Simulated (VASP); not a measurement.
# MnS (P6_3mc) in VASP: single point with PBEsol

Aim: the single point of MnS with PBEsol.

Program: VASP 6.6.1. These are calculated values, not measurements. Logs are shortened: lines on timing, memory, paths and dates and some standing lists are left out, and cuts for length are marked.

### 1 The cell of the first run

Symmetry: P6_3mc, No. 186, hexagonal system. Conventional cell: a = 3.976 Å, b = 3.976 Å, c = 6.432 Å, α = 90.00°, β = 90.00°, γ = 120.00°. Within 3.2 Å of Mn (site symmetry 3m) lie 4 S at 2.41 to 2.48 Å. S (site symmetry 3m) has 4 Mn at 2.41 to 2.48 Å within 3.2 Å.

### 2 Single point, PBEsol, collinear spin, antiferromagnetic start

INCAR reads:

```
PREC = Accurate ; ENCUT = 520
EDIFF = 1E-7 ; ISMEAR = 0
SIGMA = 0.05 ; LREAL = F
LASPH = T ; NELM = 150
ALGO = Normal ; ISIF = 2
LWAVE = F ; LCHARG = T
ISPIN = 2 ; MAGMOM = 4 -4 4 -4 0 0 0 0
LORBIT = 11 ; LMAXMIX = 4
GGA = PS ; LVHAR = T
NBANDS = 52 ; KPAR = 4
```

KPOINTS reads:

```
regular mesh
0
Gamma
  8 6 4
```

POSCAR reads:

```
MnS
1.0
    1.9880000000      3.4433170054      0.0000000000
    0.0000000000      0.0000000000      6.4320000000
    5.9640000000     -3.4433170054      0.0000000000
Mn S
4 4
Direct
    0.5000000000      0.0000000000      0.8333333333
    0.0000000000      0.0000000000      0.3333333333
    0.5000000000      0.5000000000      0.1666666667
    1.0000000000      0.5000000000      0.6666666667
    0.5000000000      0.3850000000      0.8333333333
    0.0000000000      0.3850000000      0.3333333333
    0.5000000000      0.8850000000      0.1666666667
    1.0000000000      0.8850000000      0.6666666667
```

Potentials or basis: VASP PAW PBE potentials, release 64 (Mn_pv, S).

Run with:

```console
cat potpaw_PBE.64/Mn_pv/POTCAR potpaw_PBE.64/S/POTCAR > POTCAR
mpirun -np 4 vasp_std > vasp.out
```

OUTCAR:

```text
PREC = Accurate
   ENCUT = 520
   EDIFF = 1E-7
   ISMEAR = 0
   LREAL = F
   LASPH = T
   NELM = 150
   ISIF = 2
   ISPIN = 2
   LORBIT = 11
   GGA = PS

 ion  position               nearest neighbor table
   1  0.500  0.000  0.833-   8 2.41   8 2.41   7 2.41   5 2.48
   2  0.000  0.000  0.333-   7 2.41   7 2.41   8 2.41   6 2.48
   3  0.500  0.500  0.167-   6 2.41   6 2.41   5 2.41   7 2.48
   4  0.000  0.500  0.667-   5 2.41   5 2.41   6 2.41   8 2.48
   5  0.500  0.385  0.833-   4 2.41   4 2.41   3 2.41   1 2.48
   6  0.000  0.385  0.333-   3 2.41   3 2.41   4 2.41   2 2.48
   7  0.500  0.885  0.167-   2 2.41   2 2.41   1 2.41   3 2.48
   8  0.000  0.885  0.667-   1 2.41   1 2.41   2 2.41   4 2.48

  LATTYP: Found a simple orthorhombic cell.
 ALAT       =     3.9760000000
 B/A-ratio  =     1.6177062374
 C/A-ratio  =     1.7320508076

  Lattice vectors:

 A1 = (   1.9880000000,   3.4433170054,   0.0000000000)
 A2 = (   0.0000000000,   0.0000000000,   6.4320000000)
 A3 = (   5.9640000000,  -3.4433170054,   0.0000000000)

Analysis of symmetry for initial positions (statically):
=====================================================================
 Subroutine PRICEL returns following result:

  LATTYP: Found a hexagonal cell.
 ALAT       =     3.9760000000
 C/A-ratio  =     1.6177062374
[... 12 lines left out ...]
 Subroutine GETGRP returns: Found  4 space group operations
 (whereof  2 operations were pure point group operations)
 out of a pool of  8 trial point group operations.

The static configuration has the point symmetry C_1h.
 The point group associated with its full space group is C_2v.

Analysis of symmetry for dynamics (positions and initial velocities):
=====================================================================
 Subroutine PRICEL returns following result:

  LATTYP: Found a hexagonal cell.
 ALAT       =     3.9760000000
 C/A-ratio  =     1.6177062374
[... 12 lines left out ...]
 Subroutine GETGRP returns: Found  4 space group operations
 (whereof  2 operations were pure point group operations)
 out of a pool of  8 trial point group operations.

The dynamic configuration has the point symmetry C_1h.
 The point group associated with its full space group is C_2v.

Analysis of structural, dynamic, and magnetic symmetry:
=====================================================================
 Subroutine PRICEL returns following result:

  LATTYP: Found a hexagonal cell.
 ALAT       =     3.9760000000
 C/A-ratio  =     1.6177062374
[... 12 lines left out ...]
 Subroutine GETGRP returns: Found  4 space group operations
 (whereof  2 operations were pure point group operations)
 out of a pool of  8 trial point group operations.

The overall configuration has the point symmetry C_1h.
 The point group associated with its full space group is C_2v.

 Subroutine INISYM returns: Found  4 space group operations
 (whereof  2 operations are pure point group operations),
 and found     2 'primitive' translations

----------------------------------------------------------------------------------------

                                     Primitive cell

  volume of cell :      88.0581

  direct lattice vectors                    reciprocal lattice vectors
     3.976000000  0.000000000  0.000000000     0.251509054  0.145208820  0.000000000
    -1.988000000  3.443317005  0.000000000     0.000000000  0.290417640  0.000000000
     0.000000000  0.000000000  6.432000000     0.000000000  0.000000000  0.155472637

  length of vectors
     3.976000000  3.976000000  6.432000000     0.290417640  0.290417640  0.155472637

  position of ions in fractional coordinates (direct lattice)
     0.333333333  0.666666667  0.000000000
     0.666666667  0.333333333  0.500000000
     0.333333333  0.666666667  0.385000000
     0.666666667  0.333333333  0.885000000

  ion indices of the primitive-cell ions
   primitive index   ion index
                 1           1
                 2           3
                 3           5
[... 56 lines left out ...]
   number of dos      NEDOS =    301   number of ions     NIONS =      8
   total plane-waves  NPLWV =  77760
   dimension x,y,z NGX =    30 NGY =   48 NGZ =   54
   dimension x,y,z NGXF=    60 NGYF=   96 NGZF=  108
   ions per type =               4   4
   NGX,Y,Z   is equivalent  to a cutoff of  12.54, 12.41, 13.04 a.u.
   NGXF,Y,Z  is equivalent  to a cutoff of  25.09, 24.81, 26.07 a.u.
 SYSTEM =  unknown system
   PREC   = accura    normal or accurate (medium, high low for compatibility)
   ISTART =      0    job   : 0-new  1-cont  2-samecut
   ICHARG =      2    charge: 1-file 2-atom 10-const
   ISPIN  =      2    spin polarized calculation?
   LNONCOLLINEAR =      F non collinear calculations
   LSORBIT =      F    spin-orbit coupling
   LASPH  =      T    aspherical Exc in radial PAW
   ENCUT  =  520.0 eV  38.22 Ry    6.18 a.u.   7.39 11.96 12.80*2*pi/ulx,y,z
   NELM   =    150;   NELMIN=  2; NELMDL= -5     # of ELM steps
   EDIFF  = 0.1E-06   stopping-criterion for ELM
   LREAL  =      F    real-space projection
   EDIFFG = 0.1E-05   stopping-criterion for IOM
   NSW    =      0    number of steps for IOM
   IBRION =     -1    ionic relax: 0-MD 1-quasi-New 2-CG
   NFREE  =      0    steps in history (QN), initial steepest desc. (CG)
   ISIF   =      2    stress and relaxation
   ISYM   =      2    0-nonsym 1-usesym 2-fastsym
   POTIM  = 0.5000    time-step for ionic-motion
   TEBEG  =    0.0;   TEEND  =   0.0 temperature during run
   PSTRESS=    0.0 pullay stress
   NELECT =      76.0000    total number of electrons
   NUPDOWN=      -1.0000    fix difference up-down
   EMIN   =  10.00;   EMAX   =-10.00  energy-range for DOS
   EFERMI =   0.00;   METHOD = LEGACY
   ISMEAR =     0;   SIGMA  =   0.05  broadening in eV -4-tet -1-fermi 0-gaus
   EFERMI_NEDOS =   21; number of points for ismear=-14 and -15
   IALGO  =     38    algorithm
   IMIX   =      4    mixing-type and parameters
     AMIX     =   0.40;   BMIX     =  1.00
     AMIX_MAG =   1.60;   BMIX_MAG =  1.00
  volume/ion in A,a.u.               =      22.01       148.56
  Fermi-wavevector in a.u.,A,eV,Ry     =   1.237123  2.337824 20.823355  1.530473
  Thomas-Fermi vector in A             =   2.371703
   LORBIT       =     11    0 simple, 1 ext, 2 COOP (PROOUT), +10 PAW based schemes
   GGA     = PS    functional components
   LHFCALC =     F    Hartree Fock is set to
   AEXX    =    0.0000 exact exchange contribution
   IVDW    =     0    specifies the selected vdW correction
   LEPSILON=     F    determine dielectric tensor
   LRPA    =     F    only Hartree local field effects (RPA)
 spin polarized calculation
 Gauss-broadening in eV      SIGMA  =   0.05
  energy-cutoff  :      520.00
  volume of cell :      176.12
 maximum number of plane-waves:      4786
 NGX is ok and might be reduce to    30
   NGX = 15   NGY = 23   NGZ = 25

 number of electron      76.0000059 magnetization       0.0000000

 number of electron      76.0000059 magnetization      -0.0000000

 Free energy of the ion-electron system (eV)
  ---------------------------------------------------
  ext. energy  EPLUGINS =         0.00000000
  ---------------------------------------------------
  free energy    TOTEN  =       -60.13056673 eV

  energy without entropy =      -60.13056673  energy(sigma->0) =      -60.13056673

 E-fermi :   3.7777     XC(G=0):  -9.5113

 val. band max:        3.4257967200   @ k =   0.0000   0.0000   0.5000
 cond. band min:       4.9064731795   @ k =   0.0000   0.0000   0.0000
 fundamental gap:      1.4806764595
 Fermi energy:         3.7776579079

 spin component 1

 k-point     1 :       0.0000    0.0000    0.0000
  band No.  band energies     occupation
      1     -46.0863      1.00000
      2     -46.0859      1.00000
      3     -46.0641      1.00000
      4     -46.0639      1.00000
      5     -46.0502      1.00000
      6     -46.0501      1.00000
[... 1261 lines left out ...]
     49       8.1427      0.00000
     50       8.8004      0.00000

 [... further k-points ...]

 spin component 2

 k-point     1 :       0.0000    0.0000    0.0000
  band No.  band energies     occupation
      1     -46.0863      1.00000
      2     -46.0859      1.00000
      3     -46.0641      1.00000
      4     -46.0639      1.00000
      5     -46.0502      1.00000
      6     -46.0501      1.00000
[... 1261 lines left out ...]
     49       8.1427      0.00000
     50       8.8004      0.00000

 [... further k-points ...]

 [bands above 50 left out]

------------------------ aborting loop because EDIFF is reached ----------------------------------------

  FORCE on cell =-STRESS in cart. coord.  units (eV):
  Direction    XX          YY          ZZ          XY          YZ          ZX
  --------------------------------------------------------------------------------------
  -------------------------------------------------------------------------------------
  Total       -6.4333223     -5.8197635     -6.9094529      0.5313575      0.0000000      0.0000000
  in kB      -58.5256815    -52.9439704    -62.8571705      4.8339036      0.0000000      0.0000000
  external PRESSURE =     -58.1089408 kB  Pullay stress =       0.0000000 kB

 VOLUME and BASIS-vectors are now :
 -----------------------------------------------------------------------------
  energy-cutoff  :      520.00
  volume of cell :      176.12
      direct lattice vectors                 reciprocal lattice vectors
     1.988000000  3.443317005  0.000000000     0.125754527  0.217813230  0.000000000
     0.000000000  0.000000000  6.432000000     0.000000000  0.000000000  0.155472637
     5.964000000 -3.443317005  0.000000000     0.125754527 -0.072604410  0.000000000

 POSITION                                       TOTAL-FORCE (eV/Angst)
 -----------------------------------------------------------------------------------
      5.96400     -1.14777      0.00000         0.034499     -0.019918      0.215975
      1.98800     -1.14777      0.00000         0.034499     -0.019918      0.215975
      1.98800      1.14777      3.21600        -0.034499      0.019918      0.215975
      3.97600     -2.29554      3.21600        -0.034499      0.019918      0.215975
      5.96400     -1.14777      2.47632         0.067812     -0.039151     -0.215975
      1.98800     -1.14777      2.47632         0.067812     -0.039151     -0.215975
      1.98800      1.14777      5.69232        -0.067812      0.039151     -0.215975
      3.97600     -2.29554      5.69232        -0.067812      0.039151     -0.215975
 -----------------------------------------------------------------------------------
    total drift:                                0.000005     -0.000003      0.000533

  FREE ENERGIE OF THE ION-ELECTRON SYSTEM (eV)
  ---------------------------------------------------
  free  energy   TOTEN  =       -60.1305667275 eV

  energy  without entropy=      -60.1305667275  energy(sigma->0) =      -60.13056673

 total charge

# of ion       s       p       d       tot
------------------------------------------
    1        0.257   6.201   4.936  11.394
    2        0.257   6.201   4.936  11.394
    3        0.257   6.201   4.936  11.394
    4        0.257   6.201   4.936  11.394
    5        1.309   2.404   0.000   3.712
    6        1.309   2.404   0.000   3.712
    7        1.309   2.404   0.000   3.712
    8        1.309   2.404   0.000   3.712
--------------------------------------------------
tot          6.264  34.416  19.746  60.426

 magnetization (x)

# of ion       s       p       d       tot
------------------------------------------
    1        0.028   0.043   4.048   4.118
    2       -0.028  -0.043  -4.048  -4.118
    3        0.028   0.043   4.048   4.118
    4       -0.028  -0.043  -4.048  -4.118
    5        0.000   0.001   0.000   0.001
    6       -0.000  -0.001   0.000  -0.001
    7        0.000   0.001   0.000   0.001
    8       -0.000  -0.001   0.000  -0.001
--------------------------------------------------
tot         -0.000   0.000   0.000  -0.000
```

Run time: 6 min. Hardware: 4 MPI ranks of Intel Xeon Platinum 8488C (Sapphire Rapids), shared host; peak memory 0.82 GiB.

Results:

| Item | Value |
| --- | --- |
| Free energy | -60.1306 eV |
| Pressure | -5.8 GPa |
| Largest force | 0.230 eV/Å |
| Band gap on the k mesh | 1.48 eV |
| Net moment | 0.00 μB per cell |
| Site moments | Mn +4.12, -4.12 (each value once); S +0.00, -0.00 (each value once) μB |
| Valence electrons inside the program's atomic spheres | Mn 11.39; S 3.71 |

Forces in eV/Å, atoms in the order of the input:
```
Mn   0.034 -0.020  0.216
Mn   0.034 -0.020  0.216
Mn  -0.034  0.020  0.216
Mn  -0.034  0.020  0.216
S    0.068 -0.039 -0.216
S    0.068 -0.039 -0.216
S   -0.068  0.039 -0.216
S   -0.068  0.039 -0.216
```

Caveat: the cell stands under tension; the PAW data sets were made with another functional, which shifts forces and pressure a little.
